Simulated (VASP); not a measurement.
# Te2Mo with r2SCAN: from relaxation to properties

Aim: relax Te2Mo with r2SCAN, compute its properties on that cell and hold them against experiment. The steps: full relaxation (r2SCAN), second relaxation, single point with fields (r2SCAN), bands along the symmetry lines (r2SCAN), total and projected DOS (r2SCAN), zone-centre phonons (r2SCAN), independent-particle dielectric function (r2SCAN), optical spectrum (r2SCAN) and band structure (r2SCAN + SOC). The start is a cell from a database of measured crystal structures.

Program: VASP 6.6.1. Level of theory: r2SCAN; plane waves and PAW (Te, Mo_sv), in the first sound run; inputs show where later runs differ. Results are calculated unless marked as measured.

Experimental background.

For MoTe2, 2H (bulk crystal, literature), “MBE growth of 2H-MoTe2 and 1T'-MoTe2 on 3D substrates” (2017, arxiv:1705.00651) quotes earlier work: lattice constant a 3.52085 Å [literature value quoted for comparison]; lattice constant c 13.9664 Å [literature value quoted for comparison].

For MoTe2, 2H (alpha) (um-thick flakes cleaved in ultrahigh vacuum, 77 K), “Surface transport and band gap structure of exfoliated 2H-MoTe2 crystals” (2014, arxiv:1407.1219) gives, by scanning tunneling spectroscopy: band gap (smallest (indirect) quasiparticle gap from STS band onsets) 0.96 ± 0.02 eV [Surface tunneling gap from averaged dI/dV curve, with band onsets linearly extrapolated …].

“Polarization analysis of first- and second-order Raman scattering from MoTe2 single crystal” (2016, arxiv:1612.06218) reports for MoTe2, 2H, by micro-Raman, 632.8 nm, backscattering (commercial single crystal, basal plane, 300 K): Raman mode (E2g^2 (low-frequency interlayer shear mode) at Gamma) 26.9 cm⁻¹ [linewidth close to the spectrometer resolution; Gaussian fit]; Raman mode (E1g at Gamma) 119.6 cm⁻¹ [seen only in the edge-plane configuration, unlike the basal-plane values of the other …]; Raman mode (A1g at Gamma) 173.3 cm⁻¹; Raman mode (E2g^1 at Gamma) 234 cm⁻¹.

Most raw output is cut from this account.

## (1) Starting point

Before any relaxation, the start is as follows. Symmetry: P6_3/mmc, No. 194, hexagonal system. Conventional cell: a = 3.518 Å, b = 3.518 Å, c = 13.974 Å, α = 90.00°, β = 90.00°, γ = 120.00°. Te has 3 Mo at 2.72 Å nearest. Nearest to Mo lie 6 Te at 2.72 Å. Farther neighbours and most contacts between anions are not listed.

As a file:

```cif
data_structure
_symmetry_space_group_name_H-M 'P6_3/mmc'
_symmetry_Int_Tables_number 194
_cell_length_a 3.5182
_cell_length_b 3.5182
_cell_length_c 13.9736
_cell_angle_alpha 90.000
_cell_angle_beta 90.000
_cell_angle_gamma 120.000
_cell_volume 149.79
loop_
_atom_site_label
_atom_site_type_symbol
_atom_site_symmetry_multiplicity
_atom_site_Wyckoff_symbol
_atom_site_fract_x
_atom_site_fract_y
_atom_site_fract_z
_atom_site_occupancy
Te1 Te 4 f 0.33333 0.66667 0.62100 1
Mo1 Mo 2 c 0.33333 0.66667 0.25000 1
```

## (2) Full relaxation (r2SCAN)

Properties are meant for the cell that this level of theory prefers, so cell and atoms are relaxed first (ISIF = 3) until forces and stress are small; EDIFFG sets the threshold. r2SCAN adds the kinetic-energy density, costs more than a GGA and is run with LASPH.

The input, INCAR:

```
SYSTEM = Te2Mo
PREC = Accurate
ENCUT = 400
EDIFF = 1E-06
NELM = 100
ISMEAR = 0
SIGMA = 0.05
LREAL = .FALSE.
ALGO = Normal
METAGGA = R2SCAN
LASPH = .TRUE.
NBANDS = 32
LORBIT = 11
LWAVE = .FALSE.
LCHARG = .FALSE.
KPAR = 4
IBRION = 2
NSW = 60
ISIF = 3
EDIFFG = -0.01
```

The input, POSCAR:

```
Te2Mo
1.0
    3.5182000000      0.0000000000      0.0000000000
   -1.7591000000      3.0468505756      0.0000000000
    0.0000000000      0.0000000000     13.9736000000
Te Mo
4 2
Direct
    0.3333333333      0.6666666667      0.6210000000
    0.6666666667      0.3333333333      0.1210000000
    0.3333333333      0.6666666667      0.8790000000
    0.6666666667      0.3333333333      0.3790000000
    0.3333333333      0.6666666667      0.2500000000
    0.6666666667      0.3333333333      0.7500000000
```

The input, KPOINTS:

```
Automatic mesh
0
Gamma
9 9 2
0 0 0
```

Potentials, in the order of the species: Te and Mo_sv (PBE family, release 64).

Run with:

```bash
mpirun -np 4 vasp_std
```

The job ended after 17 min (4 MPI ranks of Intel Xeon Platinum 8488C (Sapphire Rapids), shared host; peak memory 1.1 GiB).

The gap is read on the k-mesh alone, so it is an upper bound where the band edges lie off the mesh. The bonds form layers, held to each other by dispersion, which r2SCAN holds only at short range, so the spacing between them may come out too wide. The PAW data sets were made with PBE, which is usual practice but a small mismatch for other functionals. The run keeps the 24 symmetry operations of its start, so it cannot find a distortion of lower symmetry.

The steps of the relaxation:

```csv
step,energy less that of the first step (eV),largest force (eV/Å),pressure (GPa),volume (Å³)
1,0.0000,0.0524,2.16,149.79
2,0.0052,0.6050,-2.42,157.21
3,-0.0232,0.3224,-0.12,153.24
4,-0.0370,0.1523,0.00,154.44
5,-0.0383,0.0808,0.07,154.92
6,-0.0456,0.0689,0.06,155.61
7,-0.0583,0.0373,0.05,157.42
8,-0.0613,0.0264,0.20,161.00
9,-0.0630,0.0134,0.14,159.81
10,-0.0631,0.0080,0.13,159.50
11,-0.0618,0.0824,-0.49,160.62
12,-0.0632,0.0105,0.00,159.73
13,-0.0632,0.0111,0.01,159.74
14,-0.0628,0.0469,-0.25,160.18
15,-0.0632,0.0131,-0.01,159.76
16,-0.0632,0.0124,-0.02,159.75
17,-0.0632,0.0119,0.00,159.74
18,-0.0632,0.0025,0.00,159.86
```

```csv
"conventional cell, symmetrised",before,after,change
a (Å),3.518,3.561,+1.2 %
b (Å),3.518,3.561,+1.2 %
c (Å),13.974,14.557,+4.2 %
volume (Å³/atom),24.96,26.64,+6.7 %
```

The atoms that moved most (Å, as changes of fractional coordinates times the final cell):

```csv
atom,dx,dy,dz,length
Te1,0.000,0.000,0.087,0.087
Te2,0.000,0.000,0.087,0.087
Te3,0.000,0.000,-0.087,0.087
Te4,0.000,0.000,-0.087,0.087
```

The relaxed structure:

```
Te Mo
1.0
     3.56098    0.00000    0.00000
    -1.78049    3.08390    0.00000
     0.00000    0.00000   14.55706
Te Mo
4 2
Cartesian
  0.0000 2.0559 9.1267
  1.7805 1.0280 1.8481
  0.0000 2.0559 12.7089
  1.7805 1.0280 5.4304
  0.0000 2.0559 3.6393
  1.7805 1.0280 10.9178
```

This step gave:

```yaml
electrons: 52
bands: 32
irreducible_k_points: 24
symmetry_operations: 24
free_energy_toten: -155.6435 eV
fermi_energy: 7.476 eV
pressure: -0.004807 GPa
metallic: no
valence_top_at_k: 0, 0, 0
conduction_bottom_at_k: 0.3333, 0.3333, 0
least_direct_gap_at_k: 0.3333, 0.3333, 0
scf_cycles_over_all_ionic_steps: 150
gap_on_the_k_mesh: 1.026 eV
least_direct_gap_on_the_k_mesh: 1.063 eV
```

It ends with a largest force of 0.003 eV/Å and a pressure of 0.00 GPa. The volume lies +6.7 % from that of the database's start.

## (3) Second relaxation

The basis stayed that of the start cell while the cell moved. A rerun from the cell reached resets it; the error of the finite cutoff stays.

INCAR is that of step 2.

The input, POSCAR:

```
Te2Mo
1.0
    3.5609768503      0.0000000000      0.0000000000
   -1.7804884252      3.0838964147      0.0000000000
    0.0000000000      0.0000000000     14.5570634563
Te Mo
4 2
Direct
    0.3333333333      0.6666666667      0.6269587510
    0.6666666667      0.3333333333      0.1269587510
    0.3333333333      0.6666666667      0.8730412490
    0.6666666667      0.3333333333      0.3730412490
    0.3333333333      0.6666666667      0.2500000000
    0.6666666667      0.3333333333      0.7500000000
```

KPOINTS is that of step 2.

Run with:

```bash
mpirun -np 4 vasp_std
```

Wall time 3.8 min (4 MPI ranks); peak memory 1.1 GiB.

The steps of the relaxation:

```csv
step,energy less that of the first step (eV),largest force (eV/Å),pressure (GPa),volume (Å³)
1,0.0000,0.0020,0.04,159.86
2,0.0000,0.0198,-0.06,160.00
3,0.0000,0.0109,-0.02,159.94
4,-0.0001,0.0102,0.00,159.95
5,-0.0001,0.0094,0.03,159.95
```

```csv
"conventional cell, symmetrised",before,after,change
a (Å),3.561,3.559,-0.1 %
b (Å),3.561,3.559,-0.1 %
c (Å),14.557,14.581,+0.2 %
volume (Å³/atom),26.64,26.66,+0.1 %
```

The relaxed structure:

```xyz
6
Lattice="3.5591 0.0000 0.0000 -1.7795 3.0823 0.0000 0.0000 0.0000 14.5810" Properties=species:S:1:pos:R:3 pbc="T T T"
Te    0.0000    2.0548    9.1431
Te    1.7795    1.0274    1.8525
Te    0.0000    2.0548   12.7285
Te    1.7795    1.0274    5.4380
Mo    0.0000    2.0548    3.6453
Mo    1.7795    1.0274   10.9358
```

This step gave:

```
free energy (TOTEN)             : -155.6585 eV
Fermi energy                    : 7.471 eV
pressure                        : 0.03238 GPa
SCF cycles over all ionic steps : 40
gap on the k-mesh               : 1.044 eV
least direct gap on the k-mesh  : 1.069 eV
```

It ends with a largest force of 0.009 eV/Å and a pressure of 0.03 GPa. The volume moved by only 0.06 %, so the volume is settled.

## (4) Single point with fields (r2SCAN)

The relaxed cell gets a fresh self-consistent run, on a basis set for its own volume, to fix the density and to check the remaining stress.

INCAR, as its differences from that of step 3:

```diff
@@ -14,7 +14,5 @@
 LWAVE = .FALSE.
-LCHARG = .FALSE.
-KPAR = 4
-IBRION = 2
-NSW = 60
-ISIF = 3
-EDIFFG = -0.01
+LCHARG = .TRUE.
+ISIF = 2
+LELF = .TRUE.
+LVHAR = .TRUE.
```

The input, POSCAR:

```
Te2Mo
1.0
    3.5590825935      0.0000000000      0.0000000000
   -1.7795412968      3.0822559402      0.0000000000
    0.0000000000      0.0000000000     14.5810404468
Te Mo
4 2
Direct
    0.3333333333      0.6666666667      0.6270511572
    0.6666666667      0.3333333333      0.1270511572
    0.3333333333      0.6666666667      0.8729488428
    0.6666666667      0.3333333333      0.3729488428
    0.3333333333      0.6666666667      0.2500000000
    0.6666666667      0.3333333333      0.7500000000
```

KPOINTS is that of step 3.

Run with:

```bash
mpirun -np 4 vasp_std
```

Wall time 93 s (4 MPI ranks); peak memory 0.69 GiB.

This step gave:

```
SCF cycles          : 15
free energy (TOTEN) : -155.6586 eV
pressure            : 0.02484 GPa
```

Valence electrons inside each PAW sphere by angular momentum. Sphere charges, by row:

```csv
atom,s (e),p (e),d (e),tot (e)
Te1,1.391,2.015,0.062,3.468
Te2,1.391,2.015,0.062,3.468
Te3,1.391,2.015,0.062,3.468
Te4,1.391,2.015,0.062,3.468
Mo5,2.246,6.147,3.937,12.33
Mo6,2.246,6.147,3.937,12.33
```

Valence density in the ac plane at fractional y = 0.333, with atoms of Te and Mo within 0.2 Å of it. It is the smooth field of the valence electrons, not physical close to the nuclei.

Ten steps, logarithmic in the rise over the least value, from '0' (-0.3 e/Å³) to '9' (6.8 e/Å³), each cell a mean:
```
33333333333333
44444433333333
44544444333444
44544444444444
44444456777654
44444568999975
44444568999875
44444445566554
45554444444444
44444443333344
44444333333333
33333333333333
33333334444443
43334445555554
44444455323455
44444555433455
44444455555554
45554444444444
44444444444444
44444455555555
44444554302455
44344455444555
33333444555444
33333333333333
```
Columns run along a (3.6 Å), rows up along c (14.6 Å). Atoms in or near the plane, at fractional coordinates: Te at (0.67, 0.13), Te at (0.67, 0.37), Mo at (0.67, 0.75).

Electrostatic potential energy in the ac plane at fractional y = 0.333, with atoms of Te and Mo within 0.2 Å of it. With pseudopotentials it is smooth inside the atoms' cores, unlike the true potential.

Ten even steps from '_' (-86 eV) to '@' (4 eV), each cell a mean:
```
@@@@@@@@@@@@@@@@@@@@@@@@@@@@
@@@@@@@@@@@@@@@@@@@@@@@@@@@@
@@%%%%%%%%@@@@@@@@@@@@@@@@@@
@@%%%%%%@@@@@@@@@@@@@@@@@@@@
@@@@@@@@@@@@%%##**++****%%@@
@@@@@@@@@@%%**--::::::--++##
@@@@@@@@@@%%**==--::--==++##
@@@@@@@@@@@@@@%%######%%%%@@
@@%%%%%%%%@@@@@@@@@@@@@@@@@@
@@%%%%%%@@@@@@@@@@@@@@@@@@@@
@@@@@@@@@@@@@@@@@@@@@@@@@@@@
@@@@@@@@@@@@@@@@@@@@@@@@@@@@
@@@@@@@@@@@@@@@@@@@@@@@@@@@@
@@@@@@@@@@@@%%##++++++**%%@@
@@@@@@@@@@%%++..______..--##
@@@@@@@@@@%%**::______..==##
@@@@@@@@@@@@@@%%##****##%%@@
@@%%%%%%%%@@@@@@@@@@@@@@@@@@
@@%%%%%%@@@@@@@@@@@@@@@@@@@@
@@@@@@@@@@@@%%**++====++##%%
@@@@@@@@@@%%++..________--##
@@@@@@@@@@%%**--..____::++%%
@@@@@@@@@@@@@@%%%%####%%@@@@
@@@@@@@@@@@@@@@@@@@@@@@@@@@@
```
Columns run along a (3.6 Å; values clipped at the 3rd and 97th percentile), rows up along c (14.6 Å). Atoms in or near the plane, at fractional coordinates: Te at (0.67, 0.13), Te at (0.67, 0.37), Mo at (0.67, 0.75).

ELF in the ac plane at fractional y = 0.333, with atoms of Te and Mo within 0.2 Å of it. It is the smooth field of the valence electrons, not physical close to the nuclei.

Ten even steps from '0' (0.03) to '9' (0.93), each cell a mean:
```
23442100000000
78887631000024
78888753111246
77777753222346
45665323455433
12332247655763
23432236766752
66766532333234
78887763222356
78888752100136
67876420000013
01211000111000
10001357888764
62014799999998
74126888767888
74236887656788
42113567766776
11221122222222
21111234444443
52124678767787
74236887655788
73126899888999
51003799999998
00000124666532
```
Columns run along a (3.6 Å), rows up along c (14.6 Å). Atoms in or near the plane, at fractional coordinates: Te at (0.67, 0.13), Te at (0.67, 0.37), Mo at (0.67, 0.75).

In this run the pressure is 0.02 GPa, small enough to go on.

## (5) Bands along the symmetry lines (r2SCAN)

Levels along the symmetry lines show where the bands peak and cross; KPOINTS_OPT computes them in the converged potential.

INCAR, as its differences from that of step 4:

```diff
@@ -11,8 +11,6 @@
 LASPH = .TRUE.
-NBANDS = 32
+NBANDS = 42
 LORBIT = 11
 LWAVE = .FALSE.
-LCHARG = .TRUE.
-ISIF = 2
-LELF = .TRUE.
-LVHAR = .TRUE.
+LCHARG = .FALSE.
+KPAR = 4
```

POSCAR is that of step 4.

KPOINTS is that of step 4.

The input, KPOINTS_OPT:

```
Line mode
16
Line-mode
Reciprocal
  0.00000000   0.00000000   0.00000000 GAMMA
  0.50000000   0.00000000   0.00000000 M

  0.50000000   0.00000000   0.00000000 M
  0.33333333   0.33333333   0.00000000 K

  0.33333333   0.33333333   0.00000000 K
  0.00000000   0.00000000   0.00000000 GAMMA

  0.00000000   0.00000000   0.00000000 GAMMA
  0.00000000   0.00000000   0.50000000 A

  0.00000000   0.00000000   0.50000000 A
  0.50000000   0.00000000   0.50000000 L

  0.50000000   0.00000000   0.50000000 L
  0.33333333   0.33333333   0.50000000 H

  0.33333333   0.33333333   0.50000000 H
  0.00000000   0.00000000   0.50000000 A

  0.50000000   0.00000000   0.50000000 L
  0.50000000   0.00000000   0.00000000 M

  0.33333333   0.33333333   0.00000000 K
  0.33333333   0.33333333   0.50000000 H
```

Run with:

```bash
mpirun -np 4 vasp_std
```

Run time: 5.6 min. Hardware: 4 MPI ranks; peak memory 1.2 GiB; 22 min of CPU time.

Spin-orbit coupling is off here; with elements this heavy it splits and shifts levels by tenths of an eV or more.

This step gave:

| Quantity | Value |
| --- | --- |
| SCF cycles | 16 |
| bands | 42 |
| Fermi energy | 7.356 eV |
| pressure | 0.03090 GPa |
| least gap on mesh and path | 1.006 eV |
| least direct gap on mesh and path | 1.069 eV |
| conduction bottom at k | 0.2, 0.2, 0 |

The electronic bands at the labelled points (eV, zero at the valence-band top; v1 is the highest filled band, c1 the lowest empty one):

```csv
point,v4,v3,v2,v1,c1,c2,c3,c4
Γ,-1.08,-0.83,-0.66,0.00,3.03,3.03,3.11,3.11
0.47 of the way,-1.33,-0.91,-0.78,-0.72,1.47,1.94,2.13,2.15
M,-0.88,-0.86,-0.64,-0.48,1.36,1.40,1.65,1.86
0.47 of the way,-1.88,-1.69,-0.41,-0.27,1.32,1.42,1.87,2.03
K,-1.89,-1.89,-0.16,-0.02,1.04,1.04,1.60,2.31
0.53 of the way,-1.10,-0.80,-0.70,-0.69,1.19,1.74,1.82,1.84
Γ,-1.08,-0.83,-0.66,0.00,3.03,3.03,3.11,3.11
0.53 of the way,-1.09,-1.09,-0.34,-0.04,3.04,3.04,3.09,3.09
A,-1.09,-1.09,-0.14,-0.14,3.06,3.06,3.06,3.06
0.53 of the way,-1.21,-1.21,-0.87,-0.87,1.58,1.58,2.04,2.04
L,-0.86,-0.86,-0.56,-0.56,1.38,1.38,1.77,1.77
0.47 of the way,-1.83,-1.83,-0.33,-0.33,1.37,1.37,1.94,1.94
H,-1.96,-1.96,-0.10,-0.10,1.05,1.05,1.92,1.92
0.53 of the way,-0.99,-0.99,-0.70,-0.70,1.42,1.42,1.91,1.91
A,-1.09,-1.09,-0.14,-0.14,3.06,3.06,3.06,3.06
jump to L,-0.86,-0.86,-0.56,-0.56,1.38,1.38,1.77,1.77
0.47 of the way,-0.87,-0.86,-0.61,-0.50,1.37,1.39,1.69,1.83
M,-0.88,-0.86,-0.64,-0.48,1.36,1.40,1.65,1.86
jump to K,-1.89,-1.89,-0.16,-0.02,1.04,1.04,1.60,2.31
0.47 of the way,-1.92,-1.92,-0.15,-0.05,1.05,1.05,1.68,2.20
H,-1.96,-1.96,-0.10,-0.10,1.05,1.05,1.92,1.92
```

Of the projections kept (Te, Mo), the largest for each band there; the rest of the weight can lie on other orbitals:

```csv
point,v4,v3,v2,v1,c1,c2,c3,c4
Γ,Mo 0.76,Mo 0.90,Te 0.94,Mo 0.81,Te 0.71,Te 0.71,Te 0.72,Te 0.72
M,Mo 0.71,Mo 0.79,Te 0.79,Te 0.76,Mo 0.94,Mo 0.93,Mo 0.94,Mo 0.93
K,Te 0.55,Te 0.55,Mo 0.89,Mo 0.88,Mo 0.94,Mo 0.94,Mo 0.79,Mo 0.76
Γ,Mo 0.76,Mo 0.90,Te 0.94,Mo 0.81,Te 0.71,Te 0.71,Te 0.72,Te 0.72
A,Mo 0.76,Mo 0.76,Mo 0.72,Mo 0.72,Te 0.71,Te 0.71,Te 0.71,Te 0.71
L,Mo 0.75,Mo 0.75,Te 0.77,Te 0.77,Mo 0.94,Mo 0.94,Mo 0.93,Mo 0.93
```

The path lowers the gap by 0.04 eV against the mesh alone, so a band edge lies off the mesh.

## (6) Total and projected DOS (r2SCAN)

Here the states are counted by energy and projected on the atoms. The mesh is finer than in the run before.

INCAR, as its differences from that of step 5:

```diff
@@ -5,3 +5,3 @@
 NELM = 100
-ISMEAR = 0
+ISMEAR = -5
 SIGMA = 0.05
@@ -16 +16,2 @@
 KPAR = 4
+NEDOS = 2001
```

POSCAR is that of step 5.

The input, KPOINTS:

```
Automatic mesh
0
Gamma
13 13 3
0 0 0
```

Run with:

```bash
mpirun -np 4 vasp_std
```

Wall time 2.9 min (4 MPI ranks); peak memory 1.3 GiB; 11 min of CPU time.

Numbers from this step:

```
irreducible k-points           : 42
free energy (TOTEN)            : -155.6588 eV
Fermi energy                   : 7.151 eV
pressure                       : 0.02960 GPa
conduction bottom at k         : 0.2308, 0.1538, 0
least direct gap at k          : 0.3077, 0.3077, 0
gap on the k-mesh              : 1.032 eV
least direct gap on the k-mesh : 1.160 eV
```

The density of states has structure finer than the step of the table below, so its rows give means over 1 eV, whole bins alone (the curve runs from -12.0 to 3.19 eV). Peaks (eV: height): total -4.7: 10.1, -1.8: 10.3, -1.5: 11.0, 1.8: 11.6; Mo d -1.5: 3.98, -0.6: 3.34, 1.4: 5.38, 1.8: 7.03; Te p -4.7: 3.19, -3.5: 2.61, -1.8: 3.24, -1.5: 3.05; Te s -11.2: 4.30; Te d -1.5: 0.13, -1.1: 0.101, 1.8: 0.207, 2.5: 0.202.

States under -12.0 eV and over 3.2 eV are left out. Table of density of states by energy, zero at the valence-band top; means over each step; values in states/eV/cell:

```csv
energy (eV),total,Mo d,Te p,Te s,Te d,Mo p,Mo s
-11,4.75,0.188,0.0362,3.17,0.00241,0.0459,0.0184
-10,0,0,0,0,0,0,0
-9,0,0,0,0,0,0,0
-8,0,0,0,0,0,0,0
-7,0,0,0,0,0,0,0
-6,0.353,0.0243,0.108,0.00386,0.00123,0.00273,0.0243
-5,4.58,0.613,1.42,0.0540,0.0252,0.0516,0.159
-4,3.87,0.629,1.19,0.118,0.0265,0.0539,0.0939
-3,5.63,1.43,1.70,0.112,0.0534,0.0724,0.0707
-2,5.79,1.84,1.72,0.0696,0.0574,0.0754,0.0224
-1,5.96,2.26,1.50,0.0499,0.0662,0.101,0.0199
0,1.81,0.904,0.336,0.0127,0.0134,0.0172,0.0142
1,2.35,1.55,0.197,0.0212,0.0261,0.00947,0.0219
2,6.92,3.85,1.03,0.101,0.137,0.0441,0.0491
```

The gap on this mesh is 1.03 eV. In the top eV of the valence band the largest shares in the PAW spheres are Mo d 48 % and Te p 20 %; in the lowest eV of the conduction band, Mo d 63 % and Te p 11 %. The rest lies in smaller channels or between the spheres.

## (7) Zone-centre phonons (r2SCAN)

Zone-centre modes test whether the atoms sit at a minimum within this cell. IBRION = 6 takes the force constants from differences of forces between displaced cells, so the forces must be tight.

The input, INCAR:

```
SYSTEM = Te2Mo
PREC = Accurate
ENCUT = 400
EDIFF = 1E-08
NELM = 100
ISMEAR = 0
SIGMA = 0.05
LREAL = .FALSE.
ALGO = Normal
METAGGA = R2SCAN
LASPH = .TRUE.
NBANDS = 32
LORBIT = 11
LWAVE = .FALSE.
LCHARG = .FALSE.
KPAR = 4
IBRION = 6
NFREE = 2
POTIM = 0.015
ISIF = 2
NSW = 1
```

POSCAR is that of step 6.

The input, KPOINTS:

```
Automatic mesh
0
Gamma
14 14 3
0 0 0
```

Run with:

```bash
mpirun -np 4 vasp_std
```

Elapsed: 40 min, on 4 MPI ranks; peak memory 5.3 GiB; 2.7 h of CPU time.

The last energy, forces, stress and levels in OUTCAR belong to the last displaced cell, not to the cell of POSCAR.

Numbers from this step:

| Property | Result |
| --- | --- |
| bands | 32 |
| irreducible k-points | 48 |
| pressure of the cell | 0.03340 GPa |
| largest force of the cell | 0.009463 eV/Å |

Transverse limit, no LO-TO splitting. The modes at Γ (shares of kinetic energy by element, %):

```csv
mode,frequency (cm⁻¹),symmetry,Te %,Mo %
1,0.0,acoustic,73,27
2,0.0,acoustic,73,27
3,0.0,acoustic,73,27
4,18.3,E2g,73,27
5,18.3,E2g,73,27
6,27.4,Bg,73,27
7,117.3,E2u,100,0
8,117.3,E2u,100,0
9,118.4,E1g,100,0
10,118.4,E1g,100,0
11,173.5,Bu,100,0
12,175.5,A1g,100,0
13,235.6,E1u,27,73
14,235.6,E1u,27,73
15,235.6,E2g,27,73
16,235.6,E2g,27,73
17,288.1,A2u,27,73
18,291.4,Bg,27,73
```

Displacements in mode 5 (18.3 cm⁻¹), the largest set to 1:
```
Te1  0.35 -1.00  0.00
Te2 -0.35  1.00  0.00
Te3  0.35 -1.00  0.00
Te4 -0.35  1.00  0.00
Mo5 -0.35  1.00  0.00
Mo6  0.35 -1.00  0.00
```

Displacements in mode 18 (291.4 cm⁻¹), the largest set to 1:
```
Te1  0.00  0.00 -0.38
Te2  0.00  0.00  0.38
Te3  0.00  0.00 -0.38
Te4  0.00  0.00  0.38
Mo5  0.00  0.00 -1.00
Mo6  0.00  0.00  1.00
```

The three acoustic modes come out at zero, and all others are real. By the characters of their eigenvectors the optical modes sort into (cm⁻¹) Raman active: E2g 18, E1g 118, A1g 175, E2g 236; infrared active: E1u 236, A2u 288; silent: Bg 27, E2u 117, Bu 174, Bg 291. B labels carry no number here, since it depends on the setting of the axes. With a centre of inversion no mode is active in both.

[end of part 1 of 2]

[Lines on the potential files, build, host, timing and source positions are cut from VASP's logs without a mark.]

[Logs are printed without paths, hosts, clocks, repeated set-up lines and the standing remarks that a program may print on its own settings, such as how far it seeks lower states.]

[Hosts, paths, dates, database ids (printed as entryN), source tags and the programs' standing remarks are cut or masked in the printed files.]

[A measured line is paired with the nearest computed mode of its activity, which favours agreement.]

[In band tables of VASP the shares of atoms and orbitals are scaled to a sum of 1 inside the atoms' spheres.]
